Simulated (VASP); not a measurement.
# CaHg (Pm-3m) in VASP: a series of runs, part 2 of 2

VASP 6.6.1. Earlier steps stand in the parts before.

**3. Single point, PBEsol**

The input, INCAR:

```
PREC     = Accurate       # precision mode
ENCUT    = 520            # plane-wave cutoff, eV
EDIFF    = 1E-7           # SCF threshold, eV
ISMEAR   = -1             # smearing method
SIGMA    = 0.05           # smearing width, eV
LREAL    = F              # projectors in reciprocal space
LASPH    = T              # aspherical terms in the spheres
NELM     = 60             # most SCF steps
ALGO     = Normal         # electronic algorithm
ISIF     = 2              # what is computed and relaxed
LWAVE    = F              # write WAVECAR
LCHARG   = T              # write CHGCAR
GGA      = PS             # functional
LELF     = T              # ELF
LVHAR    = T            
NBANDS   = 18             # bands
```

The input, KPOINTS:

```
regular mesh
0
Gamma
  12 12 12
```

The input, POSCAR:

```
CaHg
1.0
    3.7187128097      0.0000000000      0.0000000000
    0.0000000000      3.7187128097      0.0000000000
    0.0000000000      0.0000000000      3.7187128097
Ca Hg
1 1
Direct
    0.0000000000      0.0000000000      0.0000000000
    0.5000000000      0.5000000000      0.5000000000
```

Potentials or basis: VASP PAW PBE potentials, release 64 (Ca_sv, Hg).

The run is started by

```bash
cat potpaw_PBE.64/Ca_sv/POTCAR potpaw_PBE.64/Hg/POTCAR > POTCAR
mpirun -np 1 vasp_std > vasp.out
```

OUTCAR:

```text
PREC = Accurate
   ENCUT = 520
   EDIFF = 1E-7
   ISMEAR = -1
   LREAL = F
   LASPH = T
   NELM = 60
   ISIF = 2
   GGA = PS

 ion  position               nearest neighbor table
   1  0.000  0.000  0.000-   2 3.22   2 3.22   2 3.22   2 3.22   2 3.22   2 3.22   2 3.22   2 3.22

   2  0.500  0.500  0.500-   1 3.22   1 3.22   1 3.22   1 3.22   1 3.22   1 3.22   1 3.22   1 3.22

  LATTYP: Found a simple cubic cell.
 ALAT       =     3.7187128097

  Lattice vectors:

 A1 = (   3.7187128097,   0.0000000000,   0.0000000000)
 A2 = (   0.0000000000,   3.7187128097,   0.0000000000)
 A3 = (   0.0000000000,   0.0000000000,   3.7187128097)

Analysis of symmetry for initial positions (statically):
=====================================================================
 Subroutine PRICEL returns:
 Original cell was already a primitive cell.

 Routine SETGRP: Setting up the symmetry group for a
 simple cubic supercell.

 Subroutine GETGRP returns: Found 48 space group operations
 (whereof 48 operations were pure point group operations)
 out of a pool of 48 trial point group operations.

The static configuration has the point symmetry O_h .

Analysis of symmetry for dynamics (positions and initial velocities):
=====================================================================
 Subroutine PRICEL returns:
 Original cell was already a primitive cell.

 Routine SETGRP: Setting up the symmetry group for a
 simple cubic supercell.

 Subroutine GETGRP returns: Found 48 space group operations
 (whereof 48 operations were pure point group operations)
 out of a pool of 48 trial point group operations.

The dynamic configuration has the point symmetry O_h .

 Subroutine INISYM returns: Found 48 space group operations
 (whereof 48 operations are pure point group operations),
 and found     1 'primitive' translations

----------------------------------------------------------------------------------------

[... 103 lines left out ...]
   NELECT =      22.0000    total number of electrons
   NUPDOWN=      -1.0000    fix difference up-down
   EMIN   =  10.00;   EMAX   =-10.00  energy-range for DOS
   EFERMI =   0.00;   METHOD = LEGACY
   ISMEAR =    -1;   SIGMA  =   0.05  broadening in eV -4-tet -1-fermi 0-gaus
   EFERMI_NEDOS =   21; number of points for ismear=-14 and -15
   IALGO  =     38    algorithm
   IMIX   =      4    mixing-type and parameters
     AMIX     =   0.40;   BMIX     =  1.00
     AMIX_MAG =   1.60;   BMIX_MAG =  1.00
  volume/ion in A,a.u.               =      25.71       173.52
  Fermi-wavevector in a.u.,A,eV,Ry     =   1.233549  2.331070 20.703213  1.521643
  Thomas-Fermi vector in A             =   2.368275
   LORBIT       =      0    0 simple, 1 ext, 2 COOP (PROOUT), +10 PAW based schemes
   GGA     = PS    functional components
   LHFCALC =     F    Hartree Fock is set to
   AEXX    =    0.0000 exact exchange contribution
   IVDW    =     0    specifies the selected vdW correction
   LEPSILON=     F    determine dielectric tensor
   LRPA    =     F    only Hartree local field effects (RPA)
 non-spin polarized calculation
  energy-cutoff  :      520.00
  volume of cell :       51.43
 maximum number of plane-waves:      1409
 NGX is ok and might be reduce to    28
   NGX = 13   NGY = 13   NGZ = 13

 number of electron      21.9999997 magnetization

 Free energy of the ion-electron system (eV)
  ---------------------------------------------------
  ext. energy  EPLUGINS =         0.00000000
  ---------------------------------------------------
  free energy    TOTEN  =        -3.94020982 eV

  energy without entropy =       -3.92995402  energy(sigma->0) =       -3.93508192

 E-fermi :   3.3298     XC(G=0): -10.0681

 val. band max:        3.3197374343   @ k =   0.3333   0.3333   0.3333
 cond. band min:       3.3495002168   @ k =   0.3333   0.3333   0.2500
 fundamental gap:      0.0297627825
 Fermi energy:         3.3297745427

 k-point     1 :       0.0000    0.0000    0.0000
  band No.  band energies     occupation
      1     -37.7425      2.00000
      2     -18.7912      2.00000
      3     -18.7912      2.00000
      4     -18.7912      2.00000
      5      -4.2385      2.00000
      6      -4.2385      2.00000
[... 481 lines left out ...]
      5      -4.1378      2.00000
      6      -4.0917      2.00000
[... 10 lines left out ...]
     17       8.9976      0.00000
     18      10.4475      0.00000

 [... further k-points ...]
[... 5 lines left out ...]
  --------------------------------------------------------------------------------------
  -------------------------------------------------------------------------------------
  Total        0.0254071      0.0254071      0.0254071      0.0000000      0.0000000     -0.0000000
  in kB        0.7915656      0.7915656      0.7915656      0.0000000      0.0000000     -0.0000000
  external PRESSURE =       0.7915656 kB  Pullay stress =       0.0000000 kB

 VOLUME and BASIS-vectors are now :
 -----------------------------------------------------------------------------
  energy-cutoff  :      520.00
  volume of cell :       51.43
      direct lattice vectors                 reciprocal lattice vectors
     3.718712810  0.000000000  0.000000000     0.268910252  0.000000000  0.000000000
     0.000000000  3.718712810  0.000000000     0.000000000  0.268910252  0.000000000
     0.000000000  0.000000000  3.718712810     0.000000000  0.000000000  0.268910252

 POSITION                                       TOTAL-FORCE (eV/Angst)
 -----------------------------------------------------------------------------------
      0.00000      0.00000      0.00000         0.000000      0.000000      0.000000
      1.85936      1.85936      1.85936         0.000000      0.000000      0.000000
 -----------------------------------------------------------------------------------
    total drift:                                0.000000      0.000000      0.000000

  FREE ENERGIE OF THE ION-ELECTRON SYSTEM (eV)
  ---------------------------------------------------
  free  energy   TOTEN  =        -3.9402098190 eV

  energy  without entropy=       -3.9299540187  energy(sigma->0) =       -3.93508192
```

OSZICAR:

```text
N       E                     dE             d eps       ncg     rms          rms(c)
DAV:   1     0.175084796172E+03    0.17508E+03   -0.11132E+04  3024   0.119E+03
DAV:   2     0.846548079188E+00   -0.17424E+03   -0.16821E+03  3158   0.319E+02
DAV:   3    -0.418945763379E+01   -0.50360E+01   -0.49989E+01  4130   0.565E+01
DAV:   4    -0.434770589708E+01   -0.15825E+00   -0.15775E+00  4026   0.682E+00
DAV:   5    -0.435029129981E+01   -0.25854E-02   -0.25846E-02  3822   0.773E-01    0.417E+00
DAV:   6    -0.395587304757E+01    0.39442E+00   -0.13297E+00  3610   0.954E+00    0.259E+00
DAV:   7    -0.394568429978E+01    0.10189E-01   -0.57465E-02  3294   0.189E+00    0.141E+00
DAV:   8    -0.394034192096E+01    0.53424E-02   -0.89756E-03  3350   0.101E+00    0.120E-01
DAV:   9    -0.394020948696E+01    0.13243E-03   -0.49164E-04  4538   0.177E-01    0.422E-02
DAV:  10    -0.394020727830E+01    0.22087E-05   -0.49132E-05  4010   0.418E-02    0.941E-03
DAV:  11    -0.394020952435E+01   -0.22461E-05   -0.87577E-06  4106   0.178E-02    0.428E-03
DAV:  12    -0.394020983701E+01   -0.31265E-06   -0.49742E-07  3640   0.575E-03    0.120E-03
DAV:  13    -0.394020981901E+01    0.18002E-07   -0.24337E-08  1810   0.130E-03
   1 F= -.39402098E+01 E0= -.39350819E+01  d E =-.102558E-01
```

stdout:

```text
POSCAR found type information on POSCAR CaHg
 POSCAR found :  2 types and       2 ions
 scaLAPACK will be used
 -----------------------------------------------------------------------------
|                                                                             |
|                                                                             |
|     You enforced a specific xc type in the INCAR file but a different       |
|     I HOPE YOU KNOW WHAT YOU ARE DOING!                                     |
|                                                                             |
 -----------------------------------------------------------------------------

 LDA part: xc-table for (Slater+PW92), standard interpolation
 POSCAR, INCAR and KPOINTS ok, starting setup
 FFT: planning ... GRIDC
 FFT: planning ... GRID_SOFT
 FFT: planning ... GRID
 WAVECAR not read
 entering main loop
```

It took 45 s on 1 thread of Intel Xeon Platinum 8259CL at 2.50GHz (Skylake/Cascade Lake), shared host; peak memory 0.22 GiB.

What came out:

```yaml
Free_energy: -3.9402 eV
Pressure: 0.1 GPa
Band_gap_on_the_k_mesh: zero (band 11 reaches 5.10 eV, above the bottom of band 12 at 2.53 eV)
```

Caveat: the PAW data sets were made with another functional, which shifts forces and pressure a little; spin-orbit coupling is left out, which moves the levels of the heavy elements.

**4. Relaxation of cell and atoms, PBEsol**

This run uses another cell than the first one, of 26.47 Å³/atom, 1.029 times its volume.

The input, INCAR:

```
SYSTEM = CaHg
  PREC = Accurate
  ENCUT = 600
  EDIFF = 1E-6
  ISMEAR = -1
  SIGMA = 0.05
  LREAL = .FALSE.
  LASPH = .TRUE.
  NELM = 80
  ALGO = Normal
  ISIF = 3
  LWAVE = .FALSE.
  LCHARG = .FALSE.
  GGA = PS
  IBRION = 2
  NSW = 100
  EDIFFG = -0.002
```

The input, KPOINTS:

```
regular mesh
0
G
  12 12 12
  0 0 0
```

The input, POSCAR:

```
CaHg
1.0
    3.7546546800      0.0000000000      0.0000000000
    0.0000000000      3.7546546800      0.0000000000
    0.0000000000      0.0000000000      3.7546546800
Ca Hg
1 1
Direct
    0.0000000000      0.0000000000      0.0000000000
    0.5000000000      0.5000000000      0.5000000000
```

The run is started by

```bash
cat potpaw_PBE.64/Ca_sv/POTCAR potpaw_PBE.64/Hg/POTCAR > POTCAR
mpirun -np 1 vasp_std > vasp.out
```

Wall time 1.9 min (1 thread of Intel Xeon Platinum 8259CL at 2.50GHz (Skylake/Cascade Lake), shared host); peak memory 0.25 GiB.

The run converged. Its results:

* Free energy: -3.9406 eV
* Relaxed volume: 25.80 Å³/atom
* Relaxed cell: a = 3.723 Å, b = 3.723 Å, c = 3.723 Å, α = 90.00°, β = 90.00°, γ = 90.00°
* Space group after relaxing (to 0.05 Å): Pm-3m (No. 221)
* Energy gained by relaxing: 2.2 meV/atom
* Ionic steps: 3
* Pressure after relaxing: 0.0 GPa
* Band gap on the k mesh: zero (band 11 reaches 5.08 eV, above the bottom of band 12 at 2.52 eV)

The path:
```csv
step,energy change (eV),largest force (eV/Å),pressure (GPa),volume (Å³)
1,0.0000,0.0000,-1.03,52.93
2,-0.0043,0.0000,-0.04,51.64
3,-0.0043,0.0000,-0.01,51.60
```

Final structure:
```xyz
2
Lattice="3.7229 0.0000 0.0000 0.0000 3.7229 0.0000 0.0000 0.0000 3.7229" Properties=species:S:1:pos:R:3 pbc="T T T"
Ca    0.0000    0.0000    0.0000
Hg    1.8614    1.8614    1.8614
```

Levels at points of the mesh, in eV from the Fermi level:
```tsv
k point	band 7	band 8	band 9	band 10	band 11	band 12	band 13	band 14	band 15
(0.00, 0.00, 0.00)	-7.48	-7.03	-7.03	-7.03	1.77	1.77	4.52	4.52	4.52
(0.50, 0.00, 0.00)	-7.17	-7.17	-6.99	-4.93	-2.88	1.69	2.29	2.29	4.38
(0.50, 0.50, 0.00)	-7.23	-7.23	-6.72	-3.98	-0.49	-0.49	1.69	3.82	3.82
(0.50, 0.50, 0.50)	-7.39	-6.71	-6.71	-1.76	-0.79	-0.79	-0.79	5.19	5.19
```

Caveat: the PAW data sets were made with another functional, which shifts forces and pressure a little; spin-orbit coupling is left out, which moves the levels of the heavy elements.
